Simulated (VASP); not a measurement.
# LuPd (Pm-3m) in VASP: further runs

LuPd is run at these levels: LDA; tasks: single point, relaxation of cell and atoms.

Program: VASP 6.6.1. These are calculated values, not measurements. Logs are shortened: lines on timing, memory, paths and dates and some standing lists are left out, and cuts for length are marked.

## (1) The cell of the first run

It takes space group Pm-3m (No. 221, cubic). The conventional cell has a = 3.350 Å, b = 3.350 Å, c = 3.350 Å, α = 90.00°, β = 90.00°, γ = 90.00°. Within 3.8 Å of Lu (site symmetry m-3m) lie 8 Pd at 2.90 Å and 6 Lu at 3.35 Å. Pd (site symmetry m-3m) has 8 Lu at 2.90 Å and 6 Pd at 3.35 Å within 3.8 Å.

## (2) Single point, LDA

Input file INCAR:

```
PREC     = Accurate       # precision mode
ENCUT    = 520            # plane-wave cutoff, eV
EDIFF    = 1E-6           # SCF threshold, eV
ISMEAR   = 0              # smearing method
SIGMA    = 0.1            # smearing width, eV
LREAL    = F              # projectors in reciprocal space
LASPH    = T              # aspherical terms in the spheres
NELM     = 80             # most SCF steps
ALGO     = Fast           # electronic algorithm
ISIF     = 2              # what is computed and relaxed
LWAVE    = F              # write WAVECAR
LCHARG   = F              # write CHGCAR
GGA      = CA             # functional
NBANDS   = 24             # bands
```

Input file KPOINTS:

```
regular mesh
0
Gamma
  10 10 10
```

Input file POSCAR:

```
LuPd
1.0
    3.3501202787      0.0000000000      0.0000000000
    0.0000000000      3.3501202787      0.0000000000
    0.0000000000      0.0000000000      3.3501202787
Lu Pd
1 1
Direct
    0.0000000000      0.0000000000      0.0000000000
    0.5000000000      0.5000000000      0.5000000000
```

Potentials or basis: VASP PAW PBE potentials, release 64 (Lu, Pd).

On the command line:

```
cat potpaw_PBE.64/Lu/POTCAR potpaw_PBE.64/Pd/POTCAR > POTCAR
mpirun -np 1 vasp_std > vasp.out
```

OUTCAR:

```text
PREC = Accurate
   ENCUT = 520
   EDIFF = 1E-6
   ISMEAR = 0
   LREAL = F
   LASPH = T
   NELM = 80
   ISIF = 2
   GGA = CA

 ion  position               nearest neighbor table
   1  0.000  0.000  0.000-   2 2.90   2 2.90   2 2.90   2 2.90   2 2.90   2 2.90   2 2.90   2 2.90

   2  0.500  0.500  0.500-   1 2.90   1 2.90   1 2.90   1 2.90   1 2.90   1 2.90   1 2.90   1 2.90

  LATTYP: Found a simple cubic cell.
 ALAT       =     3.3501202787

  Lattice vectors:

 A1 = (   3.3501202787,   0.0000000000,   0.0000000000)
 A2 = (   0.0000000000,   3.3501202787,   0.0000000000)
 A3 = (   0.0000000000,   0.0000000000,   3.3501202787)

Analysis of symmetry for initial positions (statically):
=====================================================================
 Subroutine PRICEL returns:
 Original cell was already a primitive cell.

 Routine SETGRP: Setting up the symmetry group for a
 simple cubic supercell.

 Subroutine GETGRP returns: Found 48 space group operations
 (whereof 48 operations were pure point group operations)
 out of a pool of 48 trial point group operations.

The static configuration has the point symmetry O_h .

Analysis of symmetry for dynamics (positions and initial velocities):
=====================================================================
 Subroutine PRICEL returns:
 Original cell was already a primitive cell.

 Routine SETGRP: Setting up the symmetry group for a
 simple cubic supercell.

 Subroutine GETGRP returns: Found 48 space group operations
 (whereof 48 operations were pure point group operations)
 out of a pool of 48 trial point group operations.

The dynamic configuration has the point symmetry O_h .

 Subroutine INISYM returns: Found 48 space group operations
 (whereof 48 operations are pure point group operations),
 and found     1 'primitive' translations

----------------------------------------------------------------------------------------

                                     Primitive cell

  volume of cell :      37.5994

  direct lattice vectors                    reciprocal lattice vectors
     3.350120279  0.000000000  0.000000000     0.298496745  0.000000000  0.000000000
     0.000000000  3.350120279  0.000000000     0.000000000  0.298496745  0.000000000
     0.000000000  0.000000000  3.350120279     0.000000000  0.000000000  0.298496745

  length of vectors
     3.350120279  3.350120279  3.350120279     0.298496745  0.298496745  0.298496745

  position of ions in fractional coordinates (direct lattice)
     0.000000000  0.000000000  0.000000000
     0.500000000  0.500000000  0.500000000

  ion indices of the primitive-cell ions
   primitive index   ion index
                 1           1
                 2           2

----------------------------------------------------------------------------------------

 KPOINTS: regular mesh

Automatic generation of k-mesh.
 Grid dimensions read from file:
 generate k-points for:   10   10   10

 Generating k-lattice:

  Cartesian coordinates                     Fractional coordinates (reciprocal lattice)
     0.029849675  0.000000000  0.000000000     0.100000000  0.000000000  0.000000000
     0.000000000  0.029849675  0.000000000     0.000000000  0.100000000  0.000000000
     0.000000000  0.000000000  0.029849675     0.000000000  0.000000000  0.100000000

  Length of vectors
     0.029849675  0.029849675  0.029849675

  Shift w.r.t. Gamma in fractional coordinates (k-lattice)
     0.000000000  0.000000000  0.000000000

 Subroutine IBZKPT returns following result:
 ===========================================

 Found     56 irreducible k-points:

 Following reciprocal coordinates:
            Coordinates               Weight
  0.000000  0.000000  0.000000      1.000000
  0.100000  0.000000  0.000000      6.000000
  0.200000  0.000000  0.000000      6.000000
  0.300000  0.000000  0.000000      6.000000
  0.400000  0.000000  0.000000      6.000000
  0.500000  0.000000  0.000000      3.000000
[... 16 lines left out ...]
  0.200000  0.100000  0.100000     24.000000
  0.300000  0.100000  0.100000     24.000000
 [... further k-points ...]
   k-points           NKPTS =     56   k-points in BZ     NKDIM =     56   number of bands    NBANDS=     24
   number of dos      NEDOS =    301   number of ions     NIONS =      2
   total plane-waves  NPLWV =  21952
   dimension x,y,z NGX =    28 NGY =   28 NGZ =   28
   dimension x,y,z NGXF=    56 NGYF=   56 NGZF=   56
   ions per type =               1   1
   NGX,Y,Z   is equivalent  to a cutoff of  13.89, 13.89, 13.89 a.u.
   NGXF,Y,Z  is equivalent  to a cutoff of  27.79, 27.79, 27.79 a.u.
 SYSTEM =  unknown system
   PREC   = accura    normal or accurate (medium, high low for compatibility)
   ISTART =      0    job   : 0-new  1-cont  2-samecut
   ICHARG =      2    charge: 1-file 2-atom 10-const
   ISPIN  =      1    spin polarized calculation?
   LNONCOLLINEAR =      F non collinear calculations
   LSORBIT =      F    spin-orbit coupling
   LASPH  =      T    aspherical Exc in radial PAW
   ENCUT  =  520.0 eV  38.22 Ry    6.18 a.u.   6.23  6.23  6.23*2*pi/ulx,y,z
   NELM   =     80;   NELMIN=  2; NELMDL= -5     # of ELM steps
   EDIFF  = 0.1E-05   stopping-criterion for ELM
   LREAL  =      F    real-space projection
   EDIFFG = 0.1E-04   stopping-criterion for IOM
   NSW    =      0    number of steps for IOM
   IBRION =     -1    ionic relax: 0-MD 1-quasi-New 2-CG
   NFREE  =      0    steps in history (QN), initial steepest desc. (CG)
   ISIF   =      2    stress and relaxation
   ISYM   =      2    0-nonsym 1-usesym 2-fastsym
   POTIM  = 0.5000    time-step for ionic-motion
   TEBEG  =    0.0;   TEEND  =   0.0 temperature during run
   PSTRESS=    0.0 pullay stress
   NELECT =      35.0000    total number of electrons
   NUPDOWN=      -1.0000    fix difference up-down
   EMIN   =  10.00;   EMAX   =-10.00  energy-range for DOS
   EFERMI =   0.00;   METHOD = LEGACY
   ISMEAR =     0;   SIGMA  =   0.10  broadening in eV -4-tet -1-fermi 0-gaus
   EFERMI_NEDOS =   21; number of points for ismear=-14 and -15
   IALGO  =     68    algorithm
   IMIX   =      4    mixing-type and parameters
     AMIX     =   0.40;   BMIX     =  1.00
     AMIX_MAG =   1.60;   BMIX_MAG =  1.00
  volume/ion in A,a.u.               =      18.80       126.87
  Fermi-wavevector in a.u.,A,eV,Ry     =   1.598467  3.020665 34.764219  2.555098
  Thomas-Fermi vector in A             =   2.695912
   LORBIT       =      0    0 simple, 1 ext, 2 COOP (PROOUT), +10 PAW based schemes
   GGA     = CA    functional components
   LHFCALC =     F    Hartree Fock is set to
   AEXX    =    0.0000 exact exchange contribution
   IVDW    =     0    specifies the selected vdW correction
   LEPSILON=     F    determine dielectric tensor
   LRPA    =     F    only Hartree local field effects (RPA)
 non-spin polarized calculation
 RMM-DIIS sequential band-by-band and
 Gauss-broadening in eV      SIGMA  =   0.10
  energy-cutoff  :      520.00
  volume of cell :       37.60
 maximum number of plane-waves:      1064
 NGX is ok and might be reduce to    28
   NGX = 13   NGY = 13   NGZ = 13

 number of electron      35.0000001 magnetization

 Free energy of the ion-electron system (eV)
  ---------------------------------------------------
  ext. energy  EPLUGINS =         0.00000000
  ---------------------------------------------------
  free energy    TOTEN  =       -13.53130965 eV

  energy without entropy =      -13.52253240  energy(sigma->0) =      -13.52692103

 E-fermi :   6.0684     XC(G=0): -12.7525

 val. band max:        6.0544374666   @ k =   0.4000   0.4000   0.3000
 cond. band min:       6.0685984359   @ k =   0.5000   0.5000   0.2000
 fundamental gap:      0.0141609694
 Fermi energy:         6.0683921188

 k-point     1 :       0.0000    0.0000    0.0000
  band No.  band energies     occupation
      1     -49.8124      2.00000
      2     -20.5521      2.00000
      3     -20.5521      2.00000
      4     -20.5521      2.00000
      5      -1.3267      2.00000
      6       1.1117      2.00000
[... 16 lines left out ...]
     23      13.6433      0.00000
     24      13.6433      0.00000

 k-point     2 :       0.1000    0.0000    0.0000
  band No.  band energies     occupation
      1     -49.8107      2.00000
      2     -20.5921      2.00000
      3     -20.5496      2.00000
      4     -20.5496      2.00000
      5      -1.1286      2.00000
      6       1.0131      2.00000
[... 16 lines left out ...]
     23      13.0483      0.00000
     24      14.7145      0.00000

 k-point     3 :       0.2000    0.0000    0.0000
  band No.  band energies     occupation
      1     -49.8065      2.00000
      2     -20.6955      2.00000
      3     -20.5433      2.00000
      4     -20.5433      2.00000
      5      -0.5615      2.00000
      6       0.9405      2.00000
[... 16 lines left out ...]
     23      12.1059      0.00000
     24      16.3928      0.00000

 k-point     4 :       0.3000    0.0000    0.0000
  band No.  band energies     occupation
      1     -49.8013      2.00000
      2     -20.8204      2.00000
      3     -20.5354      2.00000
      4     -20.5354      2.00000
      5       0.2918      2.00000
      6       0.8989      2.00000
[... 16 lines left out ...]
     23      11.9395      0.00000
     24      18.1741      0.00000

 k-point     5 :       0.4000    0.0000    0.0000
  band No.  band energies     occupation
      1     -49.7971      2.00000
      2     -20.9191      2.00000
      3     -20.5290      2.00000
      4     -20.5290      2.00000
      5       0.8777      2.00000
      6       1.0433      2.00000
[... 16 lines left out ...]
     23      12.5652      0.00000
     24      19.0887      0.00000

 k-point     6 :       0.5000    0.0000    0.0000
  band No.  band energies     occupation
      1     -49.7955      2.00000
      2     -20.9563      2.00000
      3     -20.5266      2.00000
      4     -20.5266      2.00000
      5       0.8712      2.00000
      6       1.0479      2.00000
[... 16 lines left out ...]
     23      13.0301      0.00000
     24      18.9794      0.00000
[... 379 lines left out ...]
 k-point    21 :       0.5000    0.5000    0.0000
  band No.  band energies     occupation
      1     -49.7803      2.00000
      2     -20.8878      2.00000
      3     -20.8878      2.00000
      4     -20.4859      2.00000
      5       0.9422      2.00000
      6       1.0729      2.00000
[... 16 lines left out ...]
     23      13.1434      0.00000
     24      15.1238      0.00000

 k-point    22 :       0.1000    0.1000    0.1000
  band No.  band energies     occupation
      1     -49.8076      2.00000
      2     -20.5935      2.00000
      3     -20.5828      2.00000
      4     -20.5828      2.00000
      5      -0.7516      2.00000
      6       1.0317      2.00000
[... 16 lines left out ...]
     23      14.6484      0.00000
     24      14.7422      0.00000

 k-point    23 :       0.2000    0.1000    0.1000
  band No.  band energies     occupation
      1     -49.8034      2.00000
      2     -20.6883      2.00000
      3     -20.5804      2.00000
      4     -20.5763      2.00000
      5      -0.2269      2.00000
      6       0.9762      2.00000
[... 16 lines left out ...]
     23      13.6067      0.00000
     24      15.8134      0.00000

 k-point    24 :       0.3000    0.1000    0.1000
  band No.  band energies     occupation
      1     -49.7983      2.00000
      2     -20.8105      2.00000
      3     -20.5698      2.00000
      4     -20.5682      2.00000
      5       0.5268      2.00000
      6       0.9377      2.00000
[... 16 lines left out ...]
     23      12.8748      0.00000
     24      16.8640      0.00000

 [... further k-points ...]

------------------------ aborting loop because EDIFF is reached ----------------------------------------

  FORCE on cell =-STRESS in cart. coord.  units (eV):
  Direction    XX          YY          ZZ          XY          YZ          ZX
  --------------------------------------------------------------------------------------
  -------------------------------------------------------------------------------------
  Total        0.1772999      0.1772999      0.1772999     -0.0000000      0.0000000     -0.0000000
  in kB        7.5550597      7.5550597      7.5550597     -0.0000000      0.0000000     -0.0000000
  external PRESSURE =       7.5550597 kB  Pullay stress =       0.0000000 kB

 VOLUME and BASIS-vectors are now :
 -----------------------------------------------------------------------------
  energy-cutoff  :      520.00
  volume of cell :       37.60
      direct lattice vectors                 reciprocal lattice vectors
     3.350120279  0.000000000  0.000000000     0.298496745  0.000000000  0.000000000
     0.000000000  3.350120279  0.000000000     0.000000000  0.298496745  0.000000000
     0.000000000  0.000000000  3.350120279     0.000000000  0.000000000  0.298496745

 POSITION                                       TOTAL-FORCE (eV/Angst)
 -----------------------------------------------------------------------------------
      0.00000      0.00000      0.00000         0.000000      0.000000      0.000000
      1.67506      1.67506      1.67506         0.000000      0.000000      0.000000
 -----------------------------------------------------------------------------------
    total drift:                               -0.000000      0.000000      0.000000

  FREE ENERGIE OF THE ION-ELECTRON SYSTEM (eV)
  ---------------------------------------------------
  free  energy   TOTEN  =       -13.5313096536 eV

  energy  without entropy=      -13.5225323996  energy(sigma->0) =      -13.52692103
```

It took 80 s on 1 thread of Intel Xeon Platinum 8488C (Sapphire Rapids), shared host; peak memory 0.19 GiB.

Results:

```
Free energy            : -13.5313 eV
Pressure               : 0.8 GPa
Band gap on the k mesh : zero (an odd number of electrons rules out a gap without spin polarisation)
```

Levels at points of the mesh, in eV from the Fermi level:
```csv
k point,band 13,band 14,band 15,band 16,band 17,band 18,band 19,band 20,band 21,band 22
"(0.00, 0.00, 0.00)",-4.91,-4.91,-3.07,-3.07,-3.07,1.66,1.66,6.04,6.04,6.04
"(0.50, 0.00, 0.00)",-3.84,-3.82,-3.14,-3.14,-2.69,-0.83,0.20,2.21,2.21,5.30
"(0.50, 0.50, 0.00)",-4.90,-3.86,-3.86,-2.19,-0.86,1.04,1.04,2.19,5.14,5.14
"(0.50, 0.50, 0.50)",-3.84,-3.84,-2.15,-2.15,-1.41,-1.41,-1.41,4.60,7.29,7.29
```

Caveat: the PAW data sets were made with another functional, which shifts forces and pressure a little; spin-orbit coupling is left out, which moves the levels of the heavy elements.

## (3) Relaxation of cell and atoms, LDA

This run uses another cell than the first one, of 19.91 Å³/atom.

Input file INCAR:

```
SYSTEM = LuPd
ALGO = Normal ; EDIFF = 1E-6
EDIFFG = -0.005 ; ENCUT = 600
GGA = CA ; IBRION = 2
ISIF = 3 ; ISMEAR = 0
LASPH = .True. ; LCHARG = .False.
LREAL = .False. ; LWAVE = .False.
NELM = 60 ; NSW = 80
PREC = Accurate ; SIGMA = 0.1
```

Input file KPOINTS:

```
k-points
0
Gamma
  10 10 10
  0 0 0
```

Input file POSCAR:

```
LuPd
1.0
    3.4150000000      0.0000000000      0.0000000000
    0.0000000000      3.4150000000      0.0000000000
    0.0000000000      0.0000000000      3.4150000000
Lu Pd
1 1
Direct
    0.0000000000      0.0000000000      0.0000000000
    0.5000000000      0.5000000000      0.5000000000
```

Potentials or basis: VASP PAW PBE potentials, release 64 (Lu, Pd).

On the command line:

```
cat potpaw_PBE.64/Lu/POTCAR potpaw_PBE.64/Pd/POTCAR > POTCAR
mpirun -np 1 vasp_std > vasp.out
```

Wall time 6.4 min (1 thread of Intel Xeon Platinum 8488C (Sapphire Rapids), shared host); peak memory 0.22 GiB.

Results (log left out):

* Free energy: -13.5327 eV
* Relaxed volume: 18.92 Å³/atom
* Relaxed cell: a = 3.357 Å, b = 3.357 Å, c = 3.357 Å, α = 90.00°, β = 90.00°, γ = 90.00°
* Space group after relaxing (to 0.1 Å): Pm-3m (No. 221)
* Energy gained by relaxing: 18.3 meV/atom
* Ionic steps: 19
* Pressure after relaxing: 0.0 GPa
* Band gap on the k mesh: zero (an odd number of electrons rules out a gap without spin polarisation)

The path:
| step | energy change (eV) | largest force (eV/Å) | pressure (GPa) | volume (Å³) |
| --- | --- | --- | --- | --- |
| 1 | 0.0000 | 0.0000 | -5.66 | 39.83 |
| 2 | 0.0049 | 0.0000 | 7.48 | 35.90 |
| 3 | -0.0366 | 0.0000 | 0.21 | 37.84 |
| 4 | -0.0366 | 0.0000 | -0.18 | 37.90 |
| 5 | -0.0366 | 0.0000 | -0.16 | 37.90 |
| 6 | -0.0366 | 0.0000 | -0.24 | 37.89 |
| 7 | -0.0366 | 0.0000 | -0.21 | 37.89 |
| 8 | -0.0366 | 0.0000 | -0.19 | 37.89 |
| 9 | -0.0366 | 0.0000 | -0.16 | 37.89 |
| 10 | -0.0366 | 0.0000 | -0.14 | 37.89 |
| 11 | -0.0366 | 0.0000 | -0.13 | 37.89 |
| 12 | -0.0366 | 0.0000 | -0.25 | 37.88 |
| 13 | -0.0366 | 0.0000 | -0.19 | 37.87 |
| 14 | -0.0366 | 0.0000 | -0.13 | 37.85 |
| 15 | -0.0366 | 0.0000 | 0.06 | 37.81 |
| 16 | -0.0366 | 0.0000 | 0.12 | 37.82 |
| 17 | -0.0366 | 0.0000 | 0.08 | 37.84 |
| 18 | -0.0366 | 0.0000 | 0.05 | 37.84 |
| 19 | -0.0366 | 0.0000 | -0.01 | 37.85 |

Final structure:
```cif
data_structure
_symmetry_space_group_name_H-M 'P 1'
_symmetry_Int_Tables_number 1
_cell_length_a 3.3575
_cell_length_b 3.3575
_cell_length_c 3.3575
_cell_angle_alpha 90.000
_cell_angle_beta 90.000
_cell_angle_gamma 90.000
_cell_volume 37.85
loop_
_atom_site_label
_atom_site_type_symbol
_atom_site_fract_x
_atom_site_fract_y
_atom_site_fract_z
_atom_site_occupancy
Lu1 Lu 0.00000 0.00000 0.00000 1
Pd1 Pd 0.50000 0.50000 0.50000 1
```

Levels at points of the mesh, in eV from the Fermi level:
| k point | band 13 | band 14 | band 15 | band 16 | band 17 | band 18 | band 19 | band 20 | band 21 |
| --- | --- | --- | --- | --- | --- | --- | --- | --- | --- |
| (0.00, 0.00, 0.00) | -4.87 | -4.87 | -3.04 | -3.04 | -3.04 | 1.66 | 1.66 | 6.00 | 6.00 |
| (0.50, 0.00, 0.00) | -3.82 | -3.80 | -3.12 | -3.12 | -2.67 | -0.84 | 0.22 | 2.21 | 2.21 |
| (0.50, 0.50, 0.00) | -4.91 | -3.83 | -3.83 | -2.18 | -0.85 | 1.02 | 1.02 | 2.18 | 5.11 |
| (0.50, 0.50, 0.50) | -3.82 | -3.82 | -2.14 | -2.14 | -1.39 | -1.39 | -1.39 | 4.57 | 7.25 |

Caveat: the PAW data sets were made with another functional, which shifts forces and pressure a little; spin-orbit coupling is left out, which moves the levels of the heavy elements. LDA usually gives volumes a few per cent too small.
